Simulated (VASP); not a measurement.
# CoGe: the relaxed cell at several levels, part 2 of 3

Aim: relax CoGe at several levels and hold each cell against experiment. The start is a computed cell from the Materials Project.

VASP 6.6.1, plane waves and PAW; the level of theory is named at each step.

Still holding for the runs below: The k-mesh is coarse for a metal.

So far: Starting point; Relaxation with LDA.

### 2. Relaxation with LDA (continued)

Level of this step: LDA, spin-polarised from a ferromagnetic start; plane waves and PAW (Co, Ge_d) (VASP).

The spin moment in the PAW sphere vanishes on all atoms.

It ends with a largest force of 0.008 eV/Å and a pressure of 0.02 GPa. The conventional cell has a = 4.531 Å. The moments are lost on the way, which shrinks a magnet's cell; a magnetic solution may have been missed.

### 3. Relaxation with PBEsol

This step: PBEsol, spin-polarised from a ferromagnetic start; plane waves and PAW (Co, Ge_d) (VASP 6.6.1).

PBEsol restores the gradient expansion of exchange and is tuned for the cells of solids.

INCAR reads:

```
SYSTEM = CoGe
PREC = Accurate
ENCUT = 520
EDIFF = 1E-06
NELM = 100
ISMEAR = -1
SIGMA = 0.05
LREAL = .FALSE.
ALGO = Normal
GGA = PS
NBANDS = 66
ISPIN = 2
MAGMOM = 2 2 2 2 0 0 0 0
LASPH = .TRUE.
LMAXMIX = 4
LORBIT = 11
LWAVE = .FALSE.
LCHARG = .FALSE.
KPAR = 8
IBRION = 2
NSW = 60
ISIF = 3
EDIFFG = -0.01
```

POSCAR reads:

```
CoGe
1.0
    4.5794746600      0.0000000000      0.0000000000
    0.0000000000      4.5794746600      0.0000000000
    0.0000000000      0.0000000000      4.5794746600
Co Ge
4 4
Direct
    0.1368306200      0.1368306200      0.1368306200
    0.3631693800      0.8631693800      0.6368306200
    0.6368306200      0.3631693800      0.8631693800
    0.8631693800      0.6368306200      0.3631693800
    0.8398082100      0.8398082100      0.8398082100
    0.6601917900      0.1601917900      0.3398082100
    0.3398082100      0.6601917900      0.1601917900
    0.1601917900      0.3398082100      0.6601917900
```

KPOINTS reads:

```
Automatic mesh
0
Gamma
5 5 5
0 0 0
```

Potentials, in the order of the species: Co and Ge_d (PBE family, release 64).

On the command line:

```
$ mpirun -np 8 vasp_std
```

The program printed:

```text
[banner, memory and clock lines left out]
running    8 mpi-ranks, on    1 nodes
 distrk:  each k-point on    1 cores,    8 groups
 distr:  one band on    1 cores,    1 groups

 POSCAR found type information on POSCAR CoGe
 POSCAR found :  2 types and       8 ions
 [... a notice as in an earlier step ...]

 [... a notice as in an earlier step ...]

 LDA part: xc-table for (Slater+PW92), standard interpolation
 POSCAR, INCAR and KPOINTS ok, starting setup
 FFT: planning ... GRIDC
 FFT: planning ... GRID_SOFT
 FFT: planning ... GRID
 WAVECAR not read
 entering main loop
       N       E                     dE             d eps       ncg     rms          rms(c)
DAV:   1     0.974229520321E+03    0.97423E+03   -0.35270E+04  3636   0.378E+03
DAV:   2     0.156135385953E+03   -0.81809E+03   -0.75443E+03  2904   0.858E+02
DAV:   3    -0.407517316991E+02   -0.19689E+03   -0.18525E+03  2938   0.242E+02
DAV:   4    -0.566356449734E+02   -0.15884E+02   -0.15643E+02  3212   0.788E+01
DAV:   5    -0.570162738173E+02   -0.38063E+00   -0.38017E+00  3240   0.141E+01    0.255E+01
DAV:   6    -0.636837304734E+02   -0.66675E+01   -0.46254E+01  4004   0.699E+01    0.283E+01
DAV:   7    -0.530025398547E+02    0.10681E+02   -0.28819E+01  3228   0.551E+01    0.554E+00
DAV:   8    -0.531807523450E+02   -0.17821E+00   -0.19901E+00  3384   0.725E+00    0.266E+00
DAV:   9    -0.531365555900E+02    0.44197E-01   -0.19580E-01  3454   0.340E+00    0.136E+00
DAV:  10    -0.531356178285E+02    0.93776E-03   -0.21873E-02  3526   0.104E+00    0.444E-01
DAV:  11    -0.531345141969E+02    0.11036E-02   -0.24978E-03  3522   0.439E-01    0.153E-01
DAV:  12    -0.531344791636E+02    0.35033E-04   -0.64928E-04  3244   0.175E-01    0.734E-02
DAV:  13    -0.531344851943E+02   -0.60307E-05   -0.43638E-05  3820   0.448E-02    0.361E-02
DAV:  14    -0.531344903493E+02   -0.51550E-05   -0.66551E-06  3266   0.196E-02    0.107E-02
DAV:  15    -0.531344910874E+02   -0.73816E-06   -0.14565E-06  1856   0.975E-03
   1 F= -.53134491E+02 E0= -.53123119E+02  d E =-.531345E+02  mag=     0.0000
 curvature:   0.00 expect dE= 0.000E+00 dE for cont linesearch  0.000E+00
 trial: gam= 0.00000 g(F)=  0.339E-03 g(S)=  0.719E-02 ort = 0.000E+00 (trialstep = 0.100E+01)
 search vector abs. value=  0.753E-02
 bond charge predicted
       N       E                     dE             d eps       ncg     rms          rms(c)
DAV:   1    -0.532772720458E+02   -0.14278E+00   -0.17116E+00  3426   0.145E+01    0.287E+00
DAV:   2    -0.532677619341E+02    0.95101E-02   -0.53921E-01  3376   0.850E+00    0.247E+00
DAV:   3    -0.531532909229E+02    0.11447E+00   -0.26481E-01  3280   0.619E+00    0.101E+00
DAV:   4    -0.531351439922E+02    0.18147E-01   -0.31087E-02  3834   0.166E+00    0.208E-01
DAV:   5    -0.531345919453E+02    0.55205E-03   -0.35453E-03  3356   0.622E-01    0.120E-01
DAV:   6    -0.531344583951E+02    0.13355E-03   -0.24951E-04  3414   0.139E-01    0.364E-02
DAV:   7    -0.531344584762E+02   -0.81063E-07   -0.80871E-06  3218   0.334E-02
   2 F= -.53134458E+02 E0= -.53123326E+02  d E =0.326113E-04  mag=     0.0000
[...]
3 F= -.53136372E+02 E0= -.53125118E+02  d E =-.188042E-02  mag=     0.0000
[...]
4 F= -.53136357E+02 E0= -.53125095E+02  d E =-.186557E-02  mag=    -0.0000
[...]
5 F= -.53136367E+02 E0= -.53125110E+02  d E =-.187604E-02  mag=    -0.0000
[...]
6 F= -.53136905E+02 E0= -.53125655E+02  d E =-.537555E-03  mag=     0.0000
 ZBRENT: can't locate minimum, use default step
 trial-energy change:   -0.000538  1 .order   -0.000539   -0.000596   -0.000482
 step:   3.5789(harm=  4.6506)  dis= 0.00608  next Energy=   -53.137917 (dE=-0.155E-02)
 bond charge predicted
       N       E                     dE             d eps       ncg     rms          rms(c)
DAV:   1    -0.531368270097E+02    0.77625E-04   -0.97687E-01  3460   0.323E+00    0.210E-01
DAV:   2    -0.531382038368E+02   -0.13768E-02   -0.18012E-02  3992   0.797E-01    0.167E-01
DAV:   3    -0.531379022053E+02    0.30163E-03   -0.21678E-03  3120   0.469E-01    0.107E-01
DAV:   4    -0.531377195686E+02    0.18264E-03   -0.30901E-04  3568   0.177E-01    0.340E-02
DAV:   5    -0.531376942511E+02    0.25318E-04   -0.67353E-05  3696   0.469E-02    0.758E-03
DAV:   6    -0.531376943304E+02   -0.79306E-07   -0.86841E-06  3216   0.288E-02
   7 F= -.53137694E+02 E0= -.53126469E+02  d E =-.132720E-02  mag=    -0.0000
 curvature:  -2.36 expect dE=-0.702E-04 dE for cont linesearch -0.161E-04
 trial: gam= 0.00041 g(F)=  0.110E-04 g(S)=  0.188E-04 ort = 0.709E-04 (trialstep = 0.143E+01)
 search vector abs. value=  0.298E-04
 reached required accuracy - stopping structural energy minimisation
```

Wall time 79 s (8 MPI ranks of Intel Xeon 6975P-C (Granite Rapids), shared host); peak memory 2.8 GiB.

Parts of OUTCAR (step 3):

```text
 Found     11 irreducible k-points:

   NELECT =      92.0000    total number of electrons

 E-fermi :  10.6074

 spin component 1
 k-point     1 :       0.0000    0.0000    0.0000
  band No.  band energies     occupation
    ...
     43       9.9061      1.00000
     44       9.9061      1.00000
     45      10.5376      0.80133
     46      10.5376      0.80133
     47      10.5376      0.80133
     48      12.4855      0.00000
     49      12.4855      0.00000
     50      12.4855      0.00000
     51      13.4546      0.00000
     52      13.4546      0.00000
    ...

 k-point     2 :       0.2000    0.0000    0.0000
  band No.  band energies     occupation
    ...
     42       9.8436      1.00000
     43       9.9191      1.00000
     44      10.0386      0.99999
     45      10.3430      0.99497
     46      10.4487      0.95979
     47      11.1250      0.00003
     48      11.8155      0.00000
     49      12.0887      0.00000
     50      12.4916      0.00000
     51      12.5675      0.00000
    ...

 k-point     3 :       0.4000    0.0000    0.0000
  band No.  band energies     occupation
    ...
     42       9.7296      1.00000
     43       9.9825      1.00000
     44      10.0094      0.99999
     45      10.2208      0.99956
     46      10.2411      0.99934
     47      11.5003      0.00000
     48      11.6012      0.00000
     49      11.6938      0.00000
     50      11.7754      0.00000
     51      13.5819      0.00000
    ...

 k-point     4 :       0.2000    0.2000    0.0000
  band No.  band energies     occupation
    ...
     42       9.7243      1.00000
     43       9.8720      1.00000
     44      10.0219      0.99999
     45      10.2452      0.99929
     46      10.5010      0.89351
     47      11.1421      0.00002
     48      11.7573      0.00000
     49      12.0199      0.00000
     50      12.5202      0.00000
     51      12.7413      0.00000
    ...

  Total       -0.0322150     -0.0322150     -0.0322150      0.0000000      0.0000000      0.0000000
  in kB       -0.5409305     -0.5409305     -0.5409305      0.0000000      0.0000000      0.0000000
  external PRESSURE =      -0.5409305 kB  Pullay stress =       0.0000000 kB

  energy-cutoff  :      520.00
  volume of cell :       95.42
      direct lattice vectors                 reciprocal lattice vectors
     4.569574492 -0.000000000  0.000000000     0.218838757  0.000000000  0.000000000
    -0.000000000  4.569574492  0.000000000     0.000000000  0.218838757  0.000000000
     0.000000000  0.000000000  4.569574492     0.000000000  0.000000000  0.218838757

 POSITION                                       TOTAL-FORCE (eV/Angst)
 -----------------------------------------------------------------------------------
      0.63189      0.63189      0.63189         0.002519      0.002519      0.002519
      1.65290      3.93769      2.91667        -0.002519     -0.002519      0.002519
      2.91667      1.65290      3.93769         0.002519     -0.002519     -0.002519
      3.93769      2.91667      1.65290        -0.002519      0.002519     -0.002519
      3.83834      3.83834      3.83834         0.003547      0.003547      0.003547
      3.01602      0.73123      1.55356        -0.003547     -0.003547      0.003547
      1.55356      3.01602      0.73123         0.003547     -0.003547     -0.003547
      0.73123      1.55356      3.01602        -0.003547      0.003547     -0.003547
 -----------------------------------------------------------------------------------
    total drift:                               -0.000000     -0.000000     -0.000000

  FREE ENERGIE OF THE ION-ELECTRON SYSTEM (eV)
  ---------------------------------------------------
  free  energy   TOTEN  =       -53.1376943304 eV

  energy  without entropy=      -53.1152438129  energy(sigma->0) =      -53.12646907

 total charge
# of ion       s       p       d       tot
------------------------------------------
    1        0.395   0.526   7.548   8.469
    2        0.395   0.526   7.548   8.469
    3        0.395   0.526   7.548   8.469
    4        0.395   0.526   7.548   8.469
    5        1.106   1.263  10.142  12.511
    6        1.106   1.263  10.142  12.511
    7        1.106   1.263  10.142  12.511
    8        1.106   1.263  10.142  12.511
--------------------------------------------------
tot          6.006   7.155  70.758  83.919

[... 10 parts as in an earlier step ...]

[... 6 further parts left out ...]
```

The PAW data sets were made with PBE, which is usual practice but a small mismatch for other functionals.

Step by step:

```csv
step,energy less that of the first step (eV),largest force (eV/Å),pressure (GPa),volume (Å³)
1,0.0000,0.0418,-1.05,96.04
2,0.0000,0.0736,1.13,94.95
3,-0.0019,0.0577,0.15,95.50
4,-0.0019,0.0565,-0.04,95.54
5,-0.0019,0.0567,0.08,95.52
6,-0.0024,0.0442,-0.03,95.50
7,-0.0032,0.0061,-0.05,95.42
```

| conventional cell, symmetrised | before | after | change |
| --- | --- | --- | --- |
| a (Å) | 4.579 | 4.570 | -0.2 % |
| b (Å) | 4.579 | 4.570 | -0.2 % |
| c (Å) | 4.579 | 4.570 | -0.2 % |
| volume (Å³/atom) | 12.00 | 11.93 | -0.6 % |

The atoms that moved most (Å, as changes of fractional coordinates times the final cell):

| atom | dx | dy | dz | length |
| --- | --- | --- | --- | --- |
| Co1 | 0.007 | 0.007 | 0.007 | 0.011 |
| Co2 | -0.007 | -0.007 | 0.007 | 0.011 |
| Co3 | 0.007 | -0.007 | -0.007 | 0.011 |
| Co4 | -0.007 | 0.007 | -0.007 | 0.011 |

The relaxed structure:

```xyz
8
Lattice="4.5696 0.0000 0.0000 0.0000 4.5696 0.0000 0.0000 0.0000 4.5696" Properties=species:S:1:pos:R:3 pbc="T T T"
Co    0.6319    0.6319    0.6319
Co    1.6529    3.9377    2.9167
Co    2.9167    1.6529    3.9377
Co    3.9377    2.9167    1.6529
Ge    3.8383    3.8383    3.8383
Ge    3.0160    0.7312    1.5536
Ge    1.5536    3.0160    0.7312
Ge    0.7312    1.5536    3.0160
```

Numbers from this step:

- free energy (TOTEN): -53.1377 eV
- energy at zero smearing: -53.1265 eV
- Fermi energy: 10.61 eV
- pressure: -0.05409 GPa
- SCF cycles over all ionic steps: 52

It ends at 11.93 Å³/atom, -0.6 % from the start, with -0.05 GPa left. The conventional cell has a = 4.570 Å. The moments are lost on the way, which shrinks a magnet's cell; a magnetic solution may have been missed.

### 4. Relaxation with r2SCAN

This step: r2SCAN, spin-polarised from a ferromagnetic start; plane waves and PAW (Co, Ge_d) (VASP 6.6.1).

r2SCAN adds the kinetic-energy density, costs more than a GGA and is run with LASPH.

Edit INCAR of step 3 so:

```diff
@@ -9,3 +9,4 @@
 ALGO = Normal
-GGA = PS
+METAGGA = R2SCAN
+LASPH = .TRUE.
 NBANDS = 66
@@ -13,3 +14,2 @@
 MAGMOM = 2 2 2 2 0 0 0 0
-LASPH = .TRUE.
 LMAXMIX = 4
```

POSCAR is that of step 3.

KPOINTS is that of step 3.

On the command line:

```
$ mpirun -np 8 vasp_std
```

The program printed:

```text
[banner, memory and clock lines left out]
running    8 mpi-ranks, on    1 nodes
[...]
[... a notice as in an earlier step ...]

 [... a notice as in an earlier step ...]

 LDA part: xc-table for (None), standard interpolation
 POSCAR, INCAR and KPOINTS ok, starting setup
[...]
entering main loop
       N       E                     dE             d eps       ncg     rms          rms(c)
DAV:   1     0.940539106855E+03    0.94054E+03   -0.36404E+04  3636   0.391E+03
DAV:   2     0.978910572436E+02   -0.84265E+03   -0.77595E+03  2904   0.888E+02
DAV:   3    -0.105833324137E+03   -0.20372E+03   -0.19177E+03  2916   0.250E+02
DAV:   4    -0.122603543318E+03   -0.16770E+02   -0.16489E+02  3190   0.810E+01
[...]
DAV:  98    -0.108690394382E+03   -0.82735E-03   -0.24550E-04  3474   0.172E-01    0.292E-01
DAV:  99    -0.108692781569E+03   -0.23872E-02   -0.18926E-03  4012   0.462E-01    0.323E-01
DAV: 100    -0.108693043956E+03   -0.26239E-03   -0.56973E-04  2980   0.140E-01
[...]
2 F= -.10868537E+03 E0= -.10865471E+03  d E =0.767171E-02  mag=     1.8033
   3 F= -.10869908E+03 E0= -.10867183E+03  d E =-.603291E-02  mag=     2.3690
   4 F= -.10870058E+03 E0= -.10867510E+03  d E =-.753774E-02  mag=     2.5440
   5 F= -.10870101E+03 E0= -.10867610E+03  d E =-.796339E-02  mag=     2.5946
   6 F= -.10870102E+03 E0= -.10867609E+03  d E =-.797348E-02  mag=     2.5913
   7 F= -.10870161E+03 E0= -.10867673E+03  d E =-.593567E-03  mag=     2.5957
   8 F= -.10870204E+03 E0= -.10867726E+03  d E =-.101849E-02  mag=     2.6031
   9 F= -.10870209E+03 E0= -.10867736E+03  d E =-.107493E-02  mag=     2.6060
  10 F= -.10870218E+03 E0= -.10867728E+03  d E =-.899539E-04  mag=     2.5879
  11 F= -.10870219E+03 E0= -.10867733E+03  d E =-.992735E-04  mag=     2.5935
  12 F= -.10870220E+03 E0= -.10867733E+03  d E =-.103625E-03  mag=     2.5908
  13 F= -.10870220E+03 E0= -.10867733E+03  d E =-.104992E-03  mag=     2.5920
  14 F= -.10870220E+03 E0= -.10867734E+03  d E =-.107300E-03  mag=     2.5921
  15 F= -.10870220E+03 E0= -.10867733E+03  d E =-.106228E-03  mag=     2.5921
  16 F= -.10870224E+03 E0= -.10867737E+03  d E =-.459594E-04  mag=     2.5913
  17 F= -.10870230E+03 E0= -.10867739E+03  d E =-.988206E-04  mag=     2.5890
[...]
reached required accuracy - stopping structural energy minimisation
```

Wall time 11 min (8 MPI ranks); peak memory 3.1 GiB; 83 min of CPU time.

Parts of OUTCAR (step 4):

```text
  Total       -0.0278570     -0.0278570     -0.0278570     -0.0000000     -0.0000000      0.0000000
  in kB       -0.4560863     -0.4560863     -0.4560863     -0.0000000     -0.0000000      0.0000000
  external PRESSURE =      -0.4560863 kB  Pullay stress =       0.0000000 kB

 POSITION                                       TOTAL-FORCE (eV/Angst)
 -----------------------------------------------------------------------------------
      0.62451      0.62451      0.62451        -0.000338     -0.000338     -0.000338
      1.67960      3.98371      2.92862         0.000338      0.000338     -0.000338
      2.92862      1.67960      3.98371        -0.000338      0.000338      0.000338
      3.98371      2.92862      1.67960         0.000338     -0.000338      0.000338
      3.87013      3.87013      3.87013        -0.001514     -0.001514     -0.001514
      3.04219      0.73808      1.56603         0.001514      0.001514     -0.001514
      1.56603      3.04219      0.73808        -0.001514      0.001514      0.001514
      0.73808      1.56603      3.04219         0.001514     -0.001514      0.001514
 -----------------------------------------------------------------------------------
    total drift:                               -0.000000     -0.000000     -0.000000

  FREE ENERGIE OF THE ION-ELECTRON SYSTEM (eV)
  ---------------------------------------------------
  free  energy   TOTEN  =      -108.7022974172 eV

  energy  without entropy=     -108.6524844224  energy(sigma->0) =     -108.67739092

 magnetization (x)
# of ion       s       p       d       tot
------------------------------------------
    1        0.002  -0.006   0.716   0.713
    2        0.002  -0.006   0.716   0.713
    3        0.002  -0.006   0.716   0.713
    4        0.002  -0.006   0.716   0.713
    5        0.008  -0.022  -0.012  -0.026
    6        0.008  -0.022  -0.012  -0.026
    7        0.008  -0.022  -0.012  -0.026
    8        0.008  -0.022  -0.012  -0.026
--------------------------------------------------
tot          0.042  -0.113   2.817   2.746

[... 2 parts as in an earlier step ...]

[... 2 further parts left out ...]
[key lines of the parts left out:]
E-fermi :  10.6198
```

The magnetic state follows from one typed start and may not be the lowest. SCAN-type functionals tend to overstate the moments of itinerant magnets.

Relaxation path:

```csv
step,energy less that of the first step (eV),largest force (eV/Å),pressure (GPa),volume (Å³)
1,0.0000,0.0073,2.55,96.04
2,0.0077,0.1037,-3.13,98.72
3,-0.0060,0.0453,0.88,97.13
4,-0.0075,0.0535,0.45,97.48
5,-0.0080,0.0630,-0.07,97.80
6,-0.0080,0.0619,0.24,97.77
7,-0.0086,0.0471,-0.14,97.83
8,-0.0090,0.0250,-0.25,97.91
9,-0.0090,0.0233,-0.35,97.95
10,-0.0091,0.0228,0.14,97.80
11,-0.0091,0.0239,-0.34,97.86
12,-0.0092,0.0221,0.34,97.82
13,-0.0092,0.0237,-0.06,97.84
14,-0.0092,0.0220,0.22,97.84
15,-0.0092,0.0234,0.04,97.84
16,-0.0092,0.0166,0.02,97.84
17,-0.0093,0.0026,-0.05,97.86
```

```csv
"conventional cell, symmetrised",before,after,change
a (Å),4.579,4.608,+0.6 %
b (Å),4.579,4.608,+0.6 %
c (Å),4.579,4.608,+0.6 %
volume (Å³/atom),12.00,12.23,+1.9 %
```

The atoms that moved most (Å, as changes of fractional coordinates times the final cell):

| atom | dx | dy | dz | length |
| --- | --- | --- | --- | --- |
| Co2 | 0.006 | 0.006 | -0.006 | 0.010 |
| Co3 | -0.006 | 0.006 | 0.006 | 0.010 |
| Co4 | 0.006 | -0.006 | 0.006 | 0.010 |
| Co1 | -0.006 | -0.006 | -0.006 | 0.010 |

Final coordinates:

```xyz
8
Lattice="4.6082 0.0000 0.0000 0.0000 4.6082 0.0000 0.0000 0.0000 4.6082" Properties=species:S:1:pos:R:3 pbc="T T T"
Co    0.6245    0.6245    0.6245
Co    1.6796    3.9837    2.9286
Co    2.9286    1.6796    3.9837
Co    3.9837    2.9286    1.6796
Ge    3.8701    3.8701    3.8701
Ge    3.0422    0.7381    1.5660
Ge    1.5660    3.0422    0.7381
Ge    0.7381    1.5660    3.0422
```

Spin moment in the PAW sphere by atom:

| atom | spin moment in the PAW sphere (μB) |
| --- | --- |
| Co1 | 0.713 |
| Co2 | 0.713 |
| Co3 | 0.713 |
| Co4 | 0.713 |
| Ge5 | -0.026 |
| Ge6 | -0.026 |
| Ge7 | -0.026 |
| Ge8 | -0.026 |

It ends at 12.23 Å³/atom, +1.9 % from the start, with -0.05 GPa left. The conventional cell has a = 4.608 Å. The largest moment is 0.71 μB.

(Part 2 of 3 ends here.)

[Lines on the potential files, build, host, timing and source positions are cut from VASP's logs without a mark.]

[Logs are printed without paths, hosts, clocks, repeated set-up lines and the standing remarks that a program may print on its own settings, such as how far it seeks lower states.]

[Hosts, paths, dates, database ids (printed as entryN), source tags and the programs' standing remarks are cut or masked in the printed files.]

[A measured line is paired with the nearest computed mode of its activity, which favours agreement.]

[In band tables of VASP the shares of atoms and orbitals are scaled to a sum of 1 inside the atoms' spheres.]
